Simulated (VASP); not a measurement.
# TlBiS2: what moves the LDA gap besides the functional, part 2 of 2

Aim: test what besides the functional moves the gap of TlBiS2. The starting structure is a measured crystal structure from the Crystallography Open Database. The atoms were first relaxed with LDA in that cell, in a run that isn't shown, and the relaxed structure is the one below.

VASP 6.6.1.

Results so far: reference 0.188 eV; cell and atoms relaxed by LDA 0.078 eV; no band path 0.188 eV.

**5. Bands with a cutoff of 500 eV**

Level of this step: LDA; plane waves and PAW (Bi_d, Tl_d, S) (VASP).

Against step 2 the input has ENCUT = 500.

INCAR

```
SYSTEM = TlBiS2
PREC = Accurate
ENCUT = 500
EDIFF = 1E-06
NELM = 100
ISMEAR = 0
SIGMA = 0.03
LREAL = .FALSE.
ALGO = Normal
GGA = CA
NBANDS = 34
LORBIT = 11
LWAVE = .FALSE.
LCHARG = .FALSE.
KPAR = 8
LASPH = .TRUE.
```

POSCAR

```
TlBiS2
1.0
   -4.1041000000      0.0000000000      0.0000000000
    2.0520500000     -3.5542548597      0.0000000000
    2.0520500000      1.1847516199      7.2906666667
Bi Tl S
1 1 2
Direct
    0.0000000000      0.0000000000      0.0000000000
    0.0000000000      0.5000000000      0.5000000000
    0.4764595997      0.7382297998      0.2146893995
    0.5235404003      0.2617702002      0.7853106005
```

KPOINTS

```
Automatic mesh
0
Gamma
6 6 6
0 0 0
```

KPOINTS_OPT

```
Line mode
10
Line-mode
Reciprocal
  0.00000000   0.00000000   0.00000000 GAMMA
  0.00000000  -0.50000000   0.00000000 L

  0.00000000  -0.50000000   0.00000000 L
 -0.36854275  -0.31572862   0.18427138 B1

 -0.31572862  -0.31572862  -0.18427138 B
  0.00000000   0.00000000  -0.50000000 Z

  0.00000000   0.00000000  -0.50000000 Z
  0.00000000   0.00000000   0.00000000 GAMMA

  0.00000000   0.00000000   0.00000000 GAMMA
 -0.34213569  -0.34213569   0.34213569 X

 -0.34213569  -0.31572862   0.00000000 Q
 -0.50000000   0.00000000   0.00000000 F

 -0.50000000   0.00000000   0.00000000 F
 -0.47359293   0.00000000  -0.18427138 P1

 -0.47359293   0.00000000  -0.18427138 P1
  0.00000000   0.00000000  -0.50000000 Z

  0.00000000  -0.50000000   0.00000000 L
  0.00000000  -0.47359293  -0.34213569 P
```

Potentials, in the order of the species: Bi_d, Tl_d and S (LDA family, release 64).

Started as:

```sh
$ mpirun -np 8 vasp_std
```

The program printed:

```text
[... set-up lines as in an earlier step ...]
 entering main loop
       N       E                     dE             d eps       ncg     rms          rms(c)
DAV:   1     0.321500721971E+03    0.32150E+03   -0.18472E+04  2184   0.114E+03
DAV:   2     0.125491268150E+02   -0.30895E+03   -0.29262E+03  2292   0.313E+02
DAV:   3    -0.182502290532E+02   -0.30799E+02   -0.30056E+02  2618   0.995E+01
DAV:   4    -0.193444178647E+02   -0.10942E+01   -0.10914E+01  2608   0.194E+01
[...]
DAV:  11    -0.184401071231E+02   -0.20652E-04   -0.11061E-04  2656   0.439E-02    0.528E-02
DAV:  12    -0.184401033447E+02    0.37784E-05   -0.11540E-05  2678   0.161E-02    0.155E-02
DAV:  13    -0.184401030868E+02    0.25794E-06   -0.23375E-06  2464   0.550E-03
   1 F= -.18440103E+02 E0= -.18440103E+02  d E =-.831083E-08
 Start KPOINTS_OPT (optional k-point list driver)
k-point batch [1-32\90]
       N       E                     dE             ncg
DAV:   1     0.310645532180E+04   -0.23199E+05     2176
DAV:   2    -0.670659613636E+04   -0.98131E+04     2274
DAV:   3    -0.767910028105E+04   -0.97250E+03     2644
DAV:   4    -0.771388099957E+04   -0.34781E+02     2550
DAV:   5    -0.771499754699E+04   -0.11165E+01     3104
DAV:   6    -0.771502787898E+04   -0.30332E-01     2764
DAV:   7    -0.771502927418E+04   -0.13952E-02     3286
DAV:   8    -0.771502928449E+04   -0.10313E-04     2162
DAV:   9    -0.771502928507E+04   -0.57984E-06     1900
[...]
k-point batch [65-90\90]
       N       E                     dE             ncg
DAV:   1     0.965049488056E+04   -0.22980E+05     1768
DAV:   2     0.166166304845E+04   -0.79888E+04     1832
DAV:   3     0.857124873057E+03   -0.80454E+03     2110
DAV:   4     0.828417669242E+03   -0.28707E+02     2188
DAV:   5     0.827489390978E+03   -0.92828E+00     2512
DAV:   6     0.827466732571E+03   -0.22658E-01     2332
DAV:   7     0.827465884647E+03   -0.84792E-03     2664
DAV:   8     0.827465874831E+03   -0.98167E-05     1828
DAV:   9     0.827465874408E+03   -0.42293E-06     1526
```

Run time: 35 s. Hardware: 8 MPI ranks of Intel Xeon 6975P-C (Granite Rapids), shared host; peak memory 2.5 GiB; 4.3 min of CPU time.

Parts of OUTCAR (step 5):

```text
  Total       -1.5387228     -1.5387228     -1.7263173      0.0000000     -0.0000000      0.0000000
  in kB      -23.1812705    -23.1812705    -26.0074317      0.0000000     -0.0000000      0.0000000
  external PRESSURE =     -24.1233242 kB  Pullay stress =       0.0000000 kB

 POSITION                                       TOTAL-FORCE (eV/Angst)
 -----------------------------------------------------------------------------------
      0.00000      0.00000      0.00000        -0.000000     -0.000000      0.000000
      2.05205     -1.18475      3.64533        -0.000000     -0.000000      0.000000
     -0.00000     -2.36950      1.56523        -0.000000      0.000000      0.000090
      0.00000     -0.00000      5.72544         0.000000     -0.000000     -0.000090
 -----------------------------------------------------------------------------------
    total drift:                                0.000000      0.000000      0.000000

  FREE ENERGIE OF THE ION-ELECTRON SYSTEM (eV)
  ---------------------------------------------------
  free  energy   TOTEN  =       -18.4401030868 eV

  energy  without entropy=      -18.4401030784  energy(sigma->0) =      -18.44010308

[... 1 part as in an earlier step ...]

[... 2 further parts left out ...]
[key lines of the parts left out:]
E-fermi :   5.3140
```

With a cutoff of 500 eV the gap is 0.188 eV, +0.000 eV from the reference.

**6. Bands with a 10×10×10 mesh**

Against step 2 the input has a 10×10×10 mesh.

Changes to INCAR since step 5:

```diff
@@ -2,3 +2,3 @@
 PREC = Accurate
-ENCUT = 500
+ENCUT = 350
 EDIFF = 1E-06
```

POSCAR is that of step 5.

KPOINTS

```
Automatic mesh
0
Gamma
10 10 10
0 0 0
```

KPOINTS_OPT is that of step 5.

Started as:

```sh
$ mpirun -np 8 vasp_std
```

The program printed:

```text
[... set-up lines as in an earlier step ...]
 entering main loop
       N       E                     dE             d eps       ncg     rms          rms(c)
DAV:   1     0.270170736918E+03    0.27017E+03   -0.15242E+04  7912   0.877E+02
DAV:   2     0.553328730036E+01   -0.26464E+03   -0.25170E+03  8608   0.262E+02
DAV:   3    -0.186450711646E+02   -0.24178E+02   -0.23820E+02  9478   0.857E+01
DAV:   4    -0.193524398815E+02   -0.70737E+00   -0.70616E+00  9408   0.159E+01
[...]
DAV:  11    -0.184334640107E+02   -0.19872E-04   -0.10834E-04  9466   0.432E-02    0.531E-02
DAV:  12    -0.184334603920E+02    0.36187E-05   -0.11078E-05  9842   0.161E-02    0.158E-02
DAV:  13    -0.184334601343E+02    0.25773E-06   -0.23255E-06  8644   0.542E-03
   1 F= -.18433460E+02 E0= -.18433460E+02  d E =-.253099E-08
 Start KPOINTS_OPT (optional k-point list driver)
k-point batch [1-90\90]
       N       E                     dE             ncg
DAV:   1     0.569232397423E+04   -0.60660E+05     6136
DAV:   2    -0.179200280701E+05   -0.23612E+05     6566
DAV:   3    -0.201306100857E+05   -0.22106E+04     7382
DAV:   4    -0.201975610037E+05   -0.66951E+02     7306
DAV:   5    -0.201998289558E+05   -0.22680E+01     8840
DAV:   6    -0.201998784765E+05   -0.49521E-01     7856
DAV:   7    -0.201998802453E+05   -0.17688E-02     9278
DAV:   8    -0.201998802581E+05   -0.12740E-04     5696
DAV:   9    -0.201998802589E+05   -0.82076E-06     5388
```

The job ended after 39 s (8 MPI ranks; peak memory 3.4 GiB; 4.8 min of CPU time).

Parts of OUTCAR (step 6):

```text
  Total       -1.7388809     -1.7388809     -1.8759966      0.0000000     -0.0000000      0.0000000
  in kB      -26.1967049    -26.1967049    -28.2623900      0.0000000     -0.0000000      0.0000000
  external PRESSURE =     -26.8852666 kB  Pullay stress =       0.0000000 kB

 POSITION                                       TOTAL-FORCE (eV/Angst)
 -----------------------------------------------------------------------------------
      0.00000      0.00000      0.00000        -0.000000     -0.000000      0.000000
      2.05205     -1.18475      3.64533        -0.000000      0.000000      0.000000
     -0.00000     -2.36950      1.56523         0.000000     -0.000000     -0.009442
      0.00000     -0.00000      5.72544        -0.000000      0.000000      0.009442
 -----------------------------------------------------------------------------------
    total drift:                                0.000000     -0.000000      0.000000

  FREE ENERGIE OF THE ION-ELECTRON SYSTEM (eV)
  ---------------------------------------------------
  free  energy   TOTEN  =       -18.4334601343 eV

  energy  without entropy=      -18.4334601318  energy(sigma->0) =      -18.43346013

[... 1 part as in an earlier step ...]

[... 2 further parts left out ...]
[key lines of the parts left out:]
E-fermi :   5.3139
```

With a 10×10×10 mesh the gap is 0.185 eV, -0.003 eV from the reference.

**7. Comparison**

```
                          run  gap (eV)  change (eV)  core minutes
                    reference     0.188            -          3.07
cell and atoms relaxed by LDA     0.078        -0.11          2.93
                 no band path     0.188          0.0          1.09
           a cutoff of 500 eV     0.188          0.0          4.67
              a 10×10×10 mesh     0.185       -0.003           5.2
```

Core minutes are wall time times ranks of the run shown, on a shared host.

**8. Outcome**

| Item | Value |
| --- | --- |
| reference gap | 0.188 eV |
| gap with cell and atoms relaxed by LDA | 0.078 eV |
| gap with no band path | 0.188 eV |
| gap with a cutoff of 500 eV | 0.188 eV |
| gap with a 10×10×10 mesh | 0.185 eV |

What this shows: Among the runs that read a gap along the path, the one with cell and atoms relaxed by LDA moves it most, by -0.110 eV. On finer settings it changes by +0.000 eV with a cutoff of 500 eV and -0.003 eV with a 10×10×10 mesh. The functional's own error isn't tested here. Further runs on this material are not shown.

[Lines on the potential files, build, host, timing and source positions are cut from VASP's logs without a mark.]

[Logs are printed without paths, hosts, clocks, repeated set-up lines and the standing remarks that a program may print on its own settings, such as how far it seeks lower states.]

[Hosts, paths, dates, database ids (printed as entryN), source tags and the programs' standing remarks are cut or masked in the printed files.]
